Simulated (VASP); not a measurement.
# A VASP study of FeP (r2SCAN): structure first, properties next, part 3 of 7

Wanted: the relaxed cell of FeP and its properties. The start is a cell from a database of measured crystal structures.

VASP 6.6.1; r2SCAN, spin-polarised from a ferromagnetic start; plane waves and PAW (Fe, P).

Still holding for the runs below: The magnetic state follows from one typed start and may not be the lowest. Experiment finds antiferromagnetic order in this phase (below 120 K, arxiv:2003.10968), so this ferromagnetic run describes another state. The k-mesh is coarse for a metal.

So far, moment of the cell, from the last line of the log (μB): step 2 (full relaxation (r2SCAN)) 1.94.

## (5) Band structure (r2SCAN)

Levels along the symmetry lines show where the bands peak and cross; KPOINTS_OPT computes them in the converged potential.

INCAR

```
SYSTEM = FeP
PREC = Accurate
ENCUT = 400
EDIFF = 1E-06
NELM = 100
ISMEAR = 0
SIGMA = 0.05
LREAL = .FALSE.
ALGO = Normal
METAGGA = R2SCAN
LASPH = .TRUE.
NBANDS = 52
ISPIN = 2
MAGMOM = 0.545 0.545 0.545 0.545 -0.023 -0.023 -0.023 -0.023
LMAXMIX = 4
LORBIT = 11
LWAVE = .FALSE.
LCHARG = .FALSE.
KPAR = 4
```

POSCAR

```
FeP
1.0
    5.1333193509      0.0000000000      0.0000000000
    0.0000000000      3.0389749313      0.0000000000
    0.0000000000      0.0000000000      5.7100372204
Fe P
4 4
Direct
    0.0011990440      0.7500000000      0.2014574604
    0.9988009560      0.2500000000      0.7985425396
    0.4988009560      0.2500000000      0.7014574604
    0.5011990440      0.7500000000      0.2985425396
    0.8096038199      0.7500000000      0.5674199186
    0.1903961801      0.2500000000      0.4325800814
    0.6903961801      0.2500000000      0.0674199186
    0.3096038199      0.7500000000      0.9325800814
```

KPOINTS

```
Automatic mesh
0
Gamma
4 6 4
0 0 0
```

KPOINTS_OPT

```
Line mode
12
Line-mode
Reciprocal
  0.00000000   0.00000000   0.00000000 GAMMA
  0.00000000  -0.50000000   0.00000000 X

  0.00000000  -0.50000000   0.00000000 X
 -0.50000000  -0.50000000   0.00000000 S

 -0.50000000  -0.50000000   0.00000000 S
 -0.50000000   0.00000000   0.00000000 Y

 -0.50000000   0.00000000   0.00000000 Y
  0.00000000   0.00000000   0.00000000 GAMMA

  0.00000000   0.00000000   0.00000000 GAMMA
  0.00000000   0.00000000  -0.50000000 Z

  0.00000000   0.00000000  -0.50000000 Z
  0.00000000  -0.50000000  -0.50000000 U

  0.00000000  -0.50000000  -0.50000000 U
 -0.50000000  -0.50000000  -0.50000000 R

 -0.50000000  -0.50000000  -0.50000000 R
 -0.50000000   0.00000000  -0.50000000 T

 -0.50000000   0.00000000  -0.50000000 T
  0.00000000   0.00000000  -0.50000000 Z

 -0.50000000   0.00000000   0.00000000 Y
 -0.50000000   0.00000000  -0.50000000 T

  0.00000000  -0.50000000  -0.50000000 U
  0.00000000  -0.50000000   0.00000000 X

 -0.50000000  -0.50000000   0.00000000 S
 -0.50000000  -0.50000000  -0.50000000 R
```

PAW data sets: Fe and P (PBE family, release 64).

Started as:

```console
$ mpirun -np 4 vasp_std
```

What it wrote:

```text
[... set-up lines as in an earlier step ...]
 entering main loop
       N       E                     dE             d eps       ncg     rms          rms(c)
DAV:   1     0.338589295134E+03    0.33859E+03   -0.17187E+04  7488   0.947E+02
DAV:   2    -0.717405550135E+02   -0.41033E+03   -0.37295E+03  7556   0.268E+02
DAV:   3    -0.110304353060E+03   -0.38564E+02   -0.35300E+02  8500   0.925E+01
DAV:   4    -0.111787863320E+03   -0.14835E+01   -0.14655E+01  9152   0.186E+01
DAV:   5    -0.111827886337E+03   -0.40023E-01   -0.39972E-01  9076   0.274E+00    0.385E+01
DAV:   6    -0.109666491965E+03    0.21614E+01   -0.57828E+01  9084   0.108E+02    0.321E+01
DAV:   7    -0.964253140031E+02    0.13241E+02   -0.29978E+01  9052   0.783E+01    0.101E+01
DAV:   8    -0.967667937694E+02   -0.34148E+00   -0.21812E+00  9136   0.636E+00    0.467E+00
DAV:   9    -0.966765749089E+02    0.90219E-01   -0.17249E-01 10248   0.523E+00    0.154E+00
DAV:  10    -0.966823561580E+02   -0.57812E-02   -0.42305E-02 11088   0.112E+00    0.683E-01
DAV:  11    -0.966846269545E+02   -0.22708E-02   -0.30208E-03  9668   0.413E-01    0.264E-01
DAV:  12    -0.966852006033E+02   -0.57365E-03   -0.95636E-04  9664   0.205E-01    0.121E-01
DAV:  13    -0.966852544170E+02   -0.53814E-04   -0.14541E-04  9304   0.836E-02    0.702E-02
DAV:  14    -0.966852544307E+02   -0.13668E-07   -0.15396E-05  8976   0.318E-02    0.298E-02
DAV:  15    -0.966852521867E+02    0.22439E-05   -0.52370E-06  9868   0.274E-02    0.109E-02
DAV:  16    -0.966852528012E+02   -0.61448E-06   -0.17377E-06  4964   0.118E-02
   1 F= -.96685253E+02 E0= -.96684576E+02  d E =-.135299E-02  mag=     1.9407
 Start KPOINTS_OPT (optional k-point list driver)
k-point batch [1-36\144]
       N       E                     dE             ncg
DAV:   1     0.248790727545E+05   -0.20873E+05     7488
DAV:   2     0.106069396405E+05   -0.14272E+05     7568
DAV:   3     0.933258490404E+04   -0.12744E+04     8456
DAV:   4     0.928920022991E+04   -0.43385E+02     8880
DAV:   5     0.928824021003E+04   -0.96002E+00     8796
DAV:   6     0.928820671401E+04   -0.33496E-01     8932
DAV:   7     0.928820524826E+04   -0.14657E-02     8896
DAV:   8     0.928820517630E+04   -0.71966E-04     8928
DAV:   9     0.928820517291E+04   -0.33902E-05     6432
DAV:  10     0.928820517249E+04   -0.41602E-06     5032
[...]
k-point batch [109-144\144]
       N       E                     dE             ncg
DAV:   1     0.249352070742E+05   -0.27397E+05     7488
DAV:   2     0.106379457243E+05   -0.14297E+05     7600
DAV:   3     0.935307549215E+04   -0.12849E+04     8476
DAV:   4     0.930999453325E+04   -0.43081E+02     8940
DAV:   5     0.930903713644E+04   -0.95740E+00     8752
DAV:   6     0.930900349279E+04   -0.33644E-01     8912
DAV:   7     0.930900200970E+04   -0.14831E-02     8880
DAV:   8     0.930900193717E+04   -0.72530E-04     8824
DAV:   9     0.930900193373E+04   -0.34438E-05     6652
DAV:  10     0.930900193333E+04   -0.40317E-06     5084
```

Wall time 3.6 min (4 MPI ranks of Intel Xeon 6975P-C (Granite Rapids), shared host); peak memory 1.6 GiB; 13 min of CPU time.

From OUTCAR (step 5):

```text
   k-points           NKPTS =     36   k-points in BZ     NKDIM =     36   number of bands    NBANDS=     52

   NELECT =      52.0000    total number of electrons

 E-fermi :   9.7724

 spin component 1
 k-point     1 :       0.0000    0.0000    0.0000
  band No.  band energies     occupation
    ...
     23       8.6761      1.00000
     24       8.7292      1.00000
     25       8.7592      1.00000
     26       9.0763      1.00000
     27       9.0925      1.00000
     28       9.9294      0.00000
     29      11.1643      0.00000
     30      11.4279      0.00000
     31      12.9528      0.00000
     32      13.0850      0.00000
    ...

 k-point     2 :       0.2500    0.0000    0.0000
  band No.  band energies     occupation
    ...
     22       8.3791      1.00000
     23       8.4900      1.00000
     24       8.7792      1.00000
     25       9.0096      1.00000
     26       9.0480      1.00000
     27       9.9138      0.00003
     28      10.0414      0.00000
     29      11.7118      0.00000
     30      11.8974      0.00000
     31      11.9624      0.00000
    ...

  Total       -0.0263353     -0.0027274     -0.0197372      0.0000000      0.0000000      0.0000000
  in kB       -0.4736797     -0.0490568     -0.3550030      0.0000000      0.0000000      0.0000000
  external PRESSURE =      -0.2925798 kB  Pullay stress =       0.0000000 kB

 POSITION                                       TOTAL-FORCE (eV/Angst)
 -----------------------------------------------------------------------------------
      0.00616      2.27923      1.15033         0.003519      0.000000     -0.004427
      5.12716      0.75974      4.55971        -0.003519     -0.000000      0.004427
      2.56050      0.75974      4.00535        -0.003519      0.000000     -0.004427
      2.57281      2.27923      1.70469         0.003519     -0.000000      0.004427
      4.15595      2.27923      3.23999         0.003269      0.000000      0.000647
      0.97736      0.75974      2.47005        -0.003269     -0.000000     -0.000647
      3.54402      0.75974      0.38497        -0.003269      0.000000      0.000647
      1.58930      2.27923      5.32507         0.003269     -0.000000     -0.000647
 -----------------------------------------------------------------------------------
    total drift:                                0.000000     -0.000000     -0.000000

  FREE ENERGIE OF THE ION-ELECTRON SYSTEM (eV)
  ---------------------------------------------------
  free  energy   TOTEN  =       -96.6852528012 eV

  energy  without entropy=      -96.6838998102  energy(sigma->0) =      -96.68457631

[... 10 parts as in an earlier step ...]

[... 12 further parts left out ...]
```

This step gave:

```
SCF cycles : 16
bands      : 52
pressure   : -0.02926 GPa
```

Spin up. The electronic bands at the labelled points (eV, zero at the Fermi level; # counts the bands kept):

```
          point    #20    #21    #22    #23    #24   #25   #26   #27
              Γ  -1.04  -1.01  -0.70  -0.68   0.16  1.39  1.66  3.18
0.55 of the way  -1.21  -0.95  -0.80  -0.74   0.42  0.89  1.30  1.55
              X  -1.28  -1.19  -1.19  -0.95  -0.95  0.73  0.73  2.23
0.55 of the way  -1.12  -1.06  -1.06  -0.93  -0.93  0.93  0.93  1.59
              S  -1.11  -0.85  -0.85  -0.85  -0.85  1.21  1.21  1.21
0.55 of the way  -1.09  -0.62  -0.62   0.11   0.11  1.31  1.31  2.26
              Y  -1.00  -0.87  -0.87   0.78   0.78  1.70  1.70  2.81
0.45 of the way  -0.98  -0.77  -0.74   0.27   0.29  1.93  2.11  2.25
              Γ  -1.04  -1.01  -0.70  -0.68   0.16  1.39  1.66  3.18
0.45 of the way  -1.04  -0.92  -0.75   0.08   0.27  1.24  1.84  2.72
              Z  -1.46  -0.87  -0.87   0.66   0.66  1.50  1.50  2.61
0.45 of the way  -1.54  -0.91  -0.91   0.23   0.23  0.87  0.87  2.51
              U  -1.11  -1.09  -1.09  -1.02  -1.02  0.73  0.73  2.01
0.45 of the way  -1.22  -1.07  -1.07  -0.94  -0.94  1.05  1.05  2.30
              R  -1.33  -0.97  -0.97  -0.97  -0.97  2.14  2.14  2.14
0.55 of the way  -1.45  -0.76  -0.76   0.59   0.59  1.07  1.07  1.57
              T  -1.33  -0.80  -0.80   0.91   0.91  2.23  2.23  2.81
0.45 of the way  -1.07  -1.01  -1.01   0.69   0.69  2.04  2.04  2.38
              Z  -1.46  -0.87  -0.87   0.66   0.66  1.50  1.50  2.61
      jump to Y  -1.00  -0.87  -0.87   0.78   0.78  1.70  1.70  2.81
0.55 of the way  -1.14  -0.90  -0.90   0.92   0.92  2.20  2.20  2.25
              T  -1.33  -0.80  -0.80   0.91   0.91  2.23  2.23  2.81
      jump to U  -1.11  -1.09  -1.09  -1.02  -1.02  0.73  0.73  2.01
0.45 of the way  -1.18  -1.07  -1.07  -1.03  -1.03  0.69  0.69  2.13
              X  -1.28  -1.19  -1.19  -0.95  -0.95  0.73  0.73  2.23
      jump to S  -1.11  -0.85  -0.85  -0.85  -0.85  1.21  1.21  1.21
```

Of the projections kept (Fe, P), the largest for each band there; the rest of the weight can lie on other orbitals:

```
point      #20      #21      #22      #23      #24      #25      #26      #27
    Γ  Fe 1.00  Fe 0.62  Fe 0.98  Fe 0.97  Fe 0.95  Fe 0.88  Fe 0.82   P 0.77
    X  Fe 0.97  Fe 0.99  Fe 0.99  Fe 0.99  Fe 0.99  Fe 0.95  Fe 0.95  Fe 0.73
    S  Fe 0.99  Fe 0.97  Fe 0.97  Fe 0.97  Fe 0.97  Fe 0.86  Fe 0.86  Fe 0.86
    Y  Fe 0.99  Fe 1.00  Fe 1.00  Fe 0.75  Fe 0.75  Fe 0.64  Fe 0.64  Fe 0.54
    Γ  Fe 1.00  Fe 0.62  Fe 0.98  Fe 0.97  Fe 0.95  Fe 0.88  Fe 0.82   P 0.77
    Z  Fe 0.96  Fe 1.00  Fe 1.00  Fe 0.94  Fe 0.94  Fe 0.67  Fe 0.67  Fe 0.61
```

Spin down. Electronic bands along the path, in eV, zero at the Fermi level; # counts the bands kept:

| point | #19 | #20 | #21 | #22 | #23 | #24 | #25 | #26 |
| --- | --- | --- | --- | --- | --- | --- | --- | --- |
| Γ | -0.92 | -0.80 | -0.74 | -0.41 | -0.09 | 0.95 | 2.17 | 2.22 |
| 0.55 of the way | -0.85 | -0.48 | 0.13 | 0.20 | 0.34 | 1.13 | 1.59 | 1.95 |
| X | -0.78 | -0.78 | 0.64 | 0.64 | 0.87 | 0.87 | 1.27 | 1.27 |
| 0.55 of the way | -0.51 | -0.51 | 0.68 | 0.68 | 0.81 | 0.81 | 1.38 | 1.38 |
| S | -0.46 | -0.46 | 0.74 | 0.74 | 0.74 | 0.74 | 1.57 | 1.57 |
| 0.55 of the way | -0.48 | -0.48 | -0.02 | -0.02 | 0.96 | 0.96 | 1.74 | 1.74 |
| Y | -0.58 | -0.58 | -0.36 | -0.36 | 1.24 | 1.24 | 1.83 | 1.83 |
| 0.45 of the way | -0.75 | -0.68 | -0.49 | -0.11 | 0.41 | 0.98 | 2.15 | 2.50 |
| Γ | -0.92 | -0.80 | -0.74 | -0.41 | -0.09 | 0.95 | 2.17 | 2.22 |
| 0.45 of the way | -1.09 | -0.76 | -0.48 | -0.28 | 0.28 | 1.08 | 2.03 | 2.30 |
| Z | -0.72 | -0.72 | -0.60 | -0.60 | 1.50 | 1.50 | 1.68 | 1.68 |
| 0.45 of the way | -0.70 | -0.70 | -0.22 | -0.22 | 1.11 | 1.11 | 1.57 | 1.57 |
| U | -0.69 | -0.69 | 0.72 | 0.72 | 0.74 | 0.74 | 1.28 | 1.28 |
| 0.45 of the way | -0.66 | -0.66 | 0.74 | 0.74 | 0.77 | 0.77 | 1.49 | 1.49 |
| R | -0.73 | -0.73 | 0.78 | 0.78 | 0.78 | 0.78 | 2.36 | 2.36 |
| 0.55 of the way | -0.52 | -0.52 | -0.14 | -0.14 | 1.35 | 1.35 | 1.65 | 1.65 |
| T | -1.06 | -1.06 | -0.22 | -0.22 | 1.41 | 1.41 | 2.66 | 2.66 |
| 0.45 of the way | -0.79 | -0.79 | -0.41 | -0.41 | 1.40 | 1.40 | 2.20 | 2.20 |
| Z | -0.72 | -0.72 | -0.60 | -0.60 | 1.50 | 1.50 | 1.68 | 1.68 |
| jump to Y | -0.58 | -0.58 | -0.36 | -0.36 | 1.24 | 1.24 | 1.83 | 1.83 |
| 0.55 of the way | -0.86 | -0.86 | -0.30 | -0.30 | 1.38 | 1.38 | 2.35 | 2.35 |
| T | -1.06 | -1.06 | -0.22 | -0.22 | 1.41 | 1.41 | 2.66 | 2.66 |
| jump to U | -0.69 | -0.69 | 0.72 | 0.72 | 0.74 | 0.74 | 1.28 | 1.28 |
| 0.45 of the way | -0.72 | -0.72 | 0.67 | 0.67 | 0.80 | 0.80 | 1.24 | 1.24 |
| X | -0.78 | -0.78 | 0.64 | 0.64 | 0.87 | 0.87 | 1.27 | 1.27 |
| jump to S | -0.46 | -0.46 | 0.74 | 0.74 | 0.74 | 0.74 | 1.57 | 1.57 |

Of the projections kept (Fe, P), the largest for each band there; the rest of the weight can lie on other orbitals:

```
point      #19      #20      #21      #22      #23      #24      #25      #26
    Γ  Fe 0.64  Fe 0.93  Fe 1.00  Fe 0.99  Fe 0.97  Fe 0.95  Fe 0.81  Fe 0.88
    X  Fe 0.98  Fe 0.98  Fe 0.98  Fe 0.98  Fe 0.99  Fe 0.99  Fe 0.96  Fe 0.96
    S  Fe 0.98  Fe 0.98  Fe 0.99  Fe 0.99  Fe 0.99  Fe 0.99  Fe 0.87  Fe 0.87
    Y  Fe 1.00  Fe 1.00  Fe 0.99  Fe 0.99  Fe 0.77  Fe 0.77  Fe 0.65  Fe 0.65
    Γ  Fe 0.64  Fe 0.93  Fe 1.00  Fe 0.99  Fe 0.97  Fe 0.95  Fe 0.81  Fe 0.88
    Z  Fe 0.98  Fe 0.98  Fe 1.00  Fe 1.00  Fe 0.96  Fe 0.96  Fe 0.69  Fe 0.69
```

There is no gap at this level.

Spin up: of the bands kept, 2 cross the Fermi level on this path. Spin down: of the bands kept, 3 cross the Fermi level on this path.

(Continued in part 4 of 7.)

[Lines on the potential files, build, host, timing and source positions are cut from VASP's logs without a mark.]

[Logs are printed without paths, hosts, clocks, repeated set-up lines and the standing remarks that a program may print on its own settings, such as how far it seeks lower states.]

[Hosts, paths, dates, database ids (printed as entryN), source tags and the programs' standing remarks are cut or masked in the printed files.]

[A measured line is paired with the nearest computed mode of its activity, which favours agreement.]

[In band tables of VASP the shares of atoms and orbitals are scaled to a sum of 1 inside the atoms' spheres.]
